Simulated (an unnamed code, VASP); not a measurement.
# Cross-check of ZnO (zincite) between VASP and the unnamed code, part 2 of 2

Aim: how closely do two programs agree when they are given the same cell, functional and k mesh? The cell is taken from a series of runs on this material, whose earlier steps may have relaxed, scaled, displaced or heated it; both programs get it as it stands.

VASP 6.6.1 and the unnamed code.

So far: The starting structure; the unnamed code: relaxation of cell and atoms, r2SCAN.

## Step 3: VASP: relaxation of cell and atoms, r2SCAN

Level of this step: r2SCAN; plane waves and PAW (Zn, O) (VASP).

The same cell, functional and mesh now go to VASP, with its own data sets.

Lines of VASP's logs that name or quote its potential files are left out.

Contents of INCAR:

```
SYSTEM = ZnO
PREC = Accurate
ENCUT = 660
EDIFF = 1E-07
NELM = 120
ISMEAR = 0
SIGMA = 0.01
LREAL = .FALSE.
ALGO = Normal
METAGGA = R2SCAN
LASPH = .TRUE.
NBANDS = 24
LORBIT = 11
LWAVE = .FALSE.
LCHARG = .FALSE.
ISIF = 3
IBRION = 2
NSW = 80
EDIFFG = -0.005
GGA_COMPAT = .FALSE.
NELMIN = 4
EFERMI = MIDGAP
LMIXTAU = .TRUE.
```

Contents of POSCAR:

```
ZnO
1.0
    3.2352090000      0.0000000000      0.0000000000
   -1.6176050000      2.8017730000      0.0000000000
    0.0000000000      0.0000000000      5.2108010000
Zn O
2 2
Direct
    0.3333334959      0.6666667856      0.4996590735
    0.6666668132      0.3333332144      0.9996591695
    0.6666668132      0.3333332144      0.3793508906
    0.3333334959      0.6666667856      0.8793507946
```

Contents of KPOINTS:

```
Automatic mesh
0
Gamma
9 9 4
0 0 0
```

PAW data sets: Zn and O (PBE family, release 64).

On the command line:

```sh
> mpirun -np 1 vasp_std
```

Numbers of over 12 decimals in the logs are rounded to 6 here.

Output:

```text
[banner, memory and clock lines left out]
running    1 mpi-ranks, on    1 nodes
 distrk:  each k-point on    1 cores,    1 groups
 distr:  one band on    1 cores,    1 groups

 POSCAR found type information on POSCAR ZnO
 POSCAR found :  2 types and       4 ions
|                                                                             |
|               ----> ADVICE to this user running VASP <----                  |
|                                                                             |
|     You enforced a specific xc type in the INCAR file but a different       |
|     [... a line on the potential file left out ...]
|     I HOPE YOU KNOW WHAT YOU ARE DOING!                                     |
|                                                                             |

 LDA part: xc-table for (None), standard interpolation
 POSCAR, INCAR and KPOINTS ok, starting setup
 FFT: planning ... GRIDC
 FFT: planning ... GRID_SOFT
 FFT: planning ... GRID
 WAVECAR not read
 entering main loop
       N       E                     dE             d eps       ncg     rms          rms(c)
DAV:   1     0.294415360946E+03    0.29442E+03   -0.21668E+04  1736   0.263E+03
DAV:   2    -0.138441194429E+02   -0.30826E+03   -0.29243E+03  1872   0.480E+02
DAV:   3    -0.460294747928E+02   -0.32185E+02   -0.31898E+02  1968   0.157E+02
DAV:   4    -0.465962288066E+02   -0.56675E+00   -0.56627E+00  2008   0.218E+01
DAV:   5    -0.465993404630E+02   -0.31117E-02   -0.31116E-02  1960   0.155E+00    0.144E+01
DAV:   6    -0.378441138413E+02    0.87552E+01   -0.56557E+00  2512   0.676E+01    0.101E+01
DAV:   7    -0.357597974151E+02    0.20843E+01   -0.34607E+00  1728   0.163E+01    0.517E+00
DAV:   8    -0.391047506061E+02   -0.33450E+01   -0.84494E-01  2056   0.226E+01    0.127E+00
DAV:   9    -0.356969963745E+02    0.34078E+01   -0.81833E-01  1912   0.192E+01    0.119E+00
DAV:  10    -0.362968872783E+02   -0.59989E+00   -0.32697E-01  1736   0.597E+00    0.257E-01
DAV:  11    -0.362979909881E+02   -0.11037E-02   -0.12481E-02  2096   0.110E+00    0.447E-01
DAV:  12    -0.363080470581E+02   -0.10056E-01   -0.70410E-04  2056   0.865E-01    0.292E-01
DAV:  13    -0.363134817173E+02   -0.54347E-02   -0.17255E-03  1968   0.151E+00    0.656E-01
DAV:  14    -0.363391857578E+02   -0.25704E-01   -0.23138E-02  1848   0.459E+00    0.241E+00
[...]
DAV:  22    -0.363288866699E+02   -0.11955E-03   -0.33659E-05  1776   0.596E-02    0.306E-02
DAV:  23    -0.363289107454E+02   -0.24075E-04   -0.71368E-06  2128   0.521E-02    0.216E-02
DAV:  24    -0.363289255651E+02   -0.14820E-04   -0.59311E-06  2184   0.463E-02    0.698E-03
DAV:  25    -0.363289272639E+02   -0.16988E-05   -0.33496E-06  1792   0.192E-02    0.286E-03
DAV:  26    -0.363289280058E+02   -0.74189E-06   -0.31484E-07  1768   0.585E-03    0.217E-03
DAV:  27    -0.363289289346E+02   -0.92886E-06   -0.20111E-08  1056   0.403E-03    0.313E-03
DAV:  28    -0.363289301959E+02   -0.12613E-05   -0.21853E-07  1208   0.111E-02    0.599E-04
DAV:  29    -0.363289302938E+02   -0.97825E-07   -0.16303E-08   904   0.133E-03
   1 F= -.36328930E+02 E0= -.36328930E+02  d E =-.363289E+02
[...]
2 F= -.36328913E+02 E0= -.36328913E+02  d E =0.170890E-04
[...]
3 F= -.36329184E+02 E0= -.36329184E+02  d E =-.253506E-03
 curvature:  -0.23 expect dE=-0.338E-04 dE for cont linesearch -0.337E-04
 ZBRENT: interpolating
 opt :   0.6350  next Energy=   -36.329230 (dE=-0.299E-03)
 bond charge predicted
       N       E                     dE             d eps       ncg     rms          rms(c)
DAV:   1    -0.363300022068E+02   -0.81840E-03   -0.10764E-02  2048   0.202E+00    0.201E-01
DAV:   2    -0.363292229748E+02    0.77923E-03   -0.22300E-03  2128   0.101E+00    0.762E-02
DAV:   3    -0.363291487728E+02    0.74202E-04   -0.41264E-05  2232   0.181E-01    0.429E-02
DAV:   4    -0.363291510543E+02   -0.22815E-05   -0.49503E-05  2264   0.140E-01    0.599E-03
DAV:   5    -0.363291625595E+02   -0.11505E-04   -0.37434E-05  1728   0.751E-02    0.340E-03
DAV:   6    -0.363291651462E+02   -0.25867E-05   -0.60685E-07  1840   0.690E-03    0.226E-03
DAV:   7    -0.363291633597E+02    0.17865E-05   -0.35479E-07  1712   0.464E-03    0.107E-03
DAV:   8    -0.363291660671E+02   -0.27073E-05   -0.13079E-07  1176   0.504E-03    0.626E-04
DAV:   9    -0.363291643287E+02    0.17383E-05   -0.26707E-08   880   0.261E-03    0.679E-04
DAV:  10    -0.363291649397E+02   -0.61101E-06   -0.11940E-08   888   0.251E-03    0.307E-04
DAV:  11    -0.363291652391E+02   -0.29943E-06   -0.88547E-09   872   0.115E-03    0.138E-04
DAV:  12    -0.363291653024E+02   -0.63210E-07   -0.13108E-09   888   0.779E-04
   4 F= -.36329165E+02 E0= -.36329165E+02  d E =-.235009E-03
 curvature:  -0.31 expect dE=-0.238E-06 dE for cont linesearch -0.105E-06
 trial: gam= 0.00000 g(F)=  0.243E-06 g(S)=  0.535E-06 ort =-0.212E-04 (trialstep = 0.927E+00)
 search vector abs. value=  0.778E-06
 reached required accuracy - stopping structural energy minimisation
```

From OUTCAR (step 3):

```text
ion  position               nearest neighbor table
   1  0.333  0.667  0.500-   3 1.97   3 1.97   3 1.97   4 1.98
   2  0.667  0.333  1.000-   4 1.97   4 1.97   4 1.97   3 1.98
   3  0.667  0.333  0.379-   1 1.97   1 1.97   1 1.97   2 1.98
   4  0.333  0.667  0.879-   2 1.97   2 1.97   2 1.97   1 1.98

  LATTYP: Found a hexagonal cell.
 ALAT       =     3.2352090000
 C/A-ratio  =     1.6106535930

 Subroutine GETGRP returns: Found 12 space group operations
 (whereof  6 operations were pure point group operations)

The static configuration has the point symmetry C_3v.
 The point group associated with its full space group is C_6v.

 Found     36 irreducible k-points:

   k-points           NKPTS =     36   k-points in BZ     NKDIM =     36   number of bands    NBANDS=     24

   dimension x,y,z NGX =    28 NGY =   28 NGZ =   48
   dimension x,y,z NGXF=    56 NGYF=   56 NGZF=   96

   ENCUT  =  660.0 eV  48.51 Ry    6.96 a.u.   6.78  6.78 10.92*2*pi/ulx,y,z

   NELECT =      36.0000    total number of electrons

 k-points in reciprocal lattice and weights: Automatic mesh
   0.00000000  0.00000000  0.00000000       0.003
   0.11111111  0.00000000  0.00000000       0.019
   0.22222222 -0.00000000  0.00000000       0.019
   0.33333333  0.00000000  0.00000000       0.019
   0.44444444 -0.00000000  0.00000000       0.019
   0.11111111  0.11111111  0.00000000       0.019
   0.22222222  0.11111111  0.00000000       0.037
   0.33333333  0.11111111  0.00000000       0.037
   0.44444444  0.11111111  0.00000000       0.019
[...]
0.33333333  0.22222222  0.50000000       0.037
   0.33333333  0.33333333  0.50000000       0.006

 average (electrostatic) potential at core
       1 -41.3075       2 -41.3075       3 -76.8647       4 -76.8647

 E-fermi :   1.4913

 k-point     1 :       0.0000    0.0000    0.0000
  band No.  band energies     occupation
    ...
     14       0.0644      2.00000
     15       0.0644      2.00000
     16       0.7830      2.00000
     17       0.8761      2.00000
     18       0.8761      2.00000
     19       2.1065      0.00000
     20       6.7353      0.00000
     21       9.6952      0.00000
     22      14.5850      0.00000
     23      14.5850      0.00000
    ...

 k-point     2 :       0.1111    0.0000    0.0000
  band No.  band energies     occupation
    ...
     14      -0.3736      2.00000
     15      -0.1032      2.00000
     16       0.2357      2.00000
     17       0.6994      2.00000
     18       0.7855      2.00000
     19       2.9148      0.00000
     20       7.2490      0.00000
     21       9.6774      0.00000
     22      13.3175      0.00000
     23      14.7221      0.00000
    ...

 k-point     3 :       0.2222   -0.0000    0.0000
  band No.  band energies     occupation
    ...
     14      -1.3702      2.00000
     15      -0.6156      2.00000
     16      -0.5275      2.00000
     17       0.4442      2.00000
     18       0.5439      2.00000
     19       4.2405      0.00000
     20       8.3428      0.00000
     21       9.6103      0.00000
     22      11.5543      0.00000
     23      13.5939      0.00000
    ...

  Total       -0.0015386     -0.0015386     -0.0062965      0.0000000      0.0000000      0.0000000
  in kB       -0.0519638     -0.0519638     -0.2126532      0.0000000      0.0000000      0.0000000
  external PRESSURE =      -0.1055269 kB  Pullay stress =       0.0000000 kB

  energy-cutoff  :      660.00
  volume of cell :       47.44
      direct lattice vectors                 reciprocal lattice vectors
     3.240062887 -0.000000001  0.000000000     0.308635985  0.178191136 -0.000000000
    -1.620031945  2.805976589  0.000000000     0.000000000  0.356382161 -0.000000000
     0.000000000  0.000000000  5.217984218    -0.000000000 -0.000000000  0.191644888

 POSITION                                       TOTAL-FORCE (eV/Angst)
 -----------------------------------------------------------------------------------
     -0.00000      1.87065      2.60725         0.000000     -0.000000     -0.001121
      1.62003      0.93533      5.21625         0.000000      0.000000     -0.001121
      1.62003      0.93533      1.97941         0.000000     -0.000000      0.001121
     -0.00000      1.87065      4.58840        -0.000000      0.000000      0.001121
 -----------------------------------------------------------------------------------
    total drift:                               -0.000583     -0.000321      0.008347

  FREE ENERGIE OF THE ION-ELECTRON SYSTEM (eV)
  ---------------------------------------------------
  free  energy   TOTEN  =       -36.3291653024 eV

  energy  without entropy=      -36.3291653024  energy(sigma->0) =      -36.32916530

 reached required accuracy - stopping structural energy minimisation

 total charge
# of ion       s       p       d       tot
------------------------------------------
    1        0.437   0.483   9.923  10.843
    2        0.437   0.483   9.923  10.843
    3        1.549   3.490   0.000   5.039
    4        1.549   3.490   0.000   5.039
--------------------------------------------------
tot          3.971   7.947  19.846  31.763

[... 3 further parts left out ...]
```

CONTCAR:

```
ZnO
   1.00000000000000
     3.2400628870505304   -0.0000000008662169    0.0000000000000000
    -1.6200319450255971    2.8059765891133042    0.0000000000000000
     0.0000000000000000    0.0000000000000000    5.2179842180483904
  Zn              O
     2     2
Direct
     0.3333334958999998    0.6666667856000004    0.4996668993599666
     0.6666668132000027    0.3333332143999996    0.9996669953599674
     0.6666668132000027    0.3333332143999996    0.3793430647400332
     0.3333334958999998    0.6666667856000004    0.8793429687400324
```

## Step 4: Differences

Known differences besides the potentials themselves: VASP keeps PBE cores, the unnamed code makes them for the functional; fixed occupations in the unnamed code, narrow Gaussian smearing in VASP; the cutoff is 600 eV in the unnamed code and 660 eV in VASP; the unnamed code adds a Pulay correction to the stress that steers its cell, VASP none. Total energies have different zeros and are not compared.

Both answers:

```csv
quantity,unnamed code,VASP,difference
volume (Å³),47.23,47.44,-0.44 %
"edge a after relaxation, in the typed setting (Å)",3.235,3.240,-0.15 %
"edge c after relaxation, in the typed setting (Å)",5.211,5.218,-0.14 %
```

## Step 5: Outcome

```yaml
difference_in_volume_relaxation_of_cell_and_atoms_r2scan: -0.44 %
```

The difference in volume is -0.44 % (relaxation of cell and atoms, r2SCAN), within the 1.2 % picked in this series as the mark of a large difference, as far as the stopping tolerances let one tell. How closely two codes agree says nothing of how well the functional describes the real material.

[Lines on the potential files, build, host, timing and source positions are cut from VASP's logs without a mark.]

[Logs are printed without paths, hosts, clocks, repeated set-up lines and the standing remarks that a program may print on its own settings, such as how far it seeks lower states.]

[Hosts, paths, dates, database ids (printed as entryN), source tags and the programs' standing remarks are cut or masked in the printed files.]

[VASP runs that did not converge can be left out without a line of their own.]
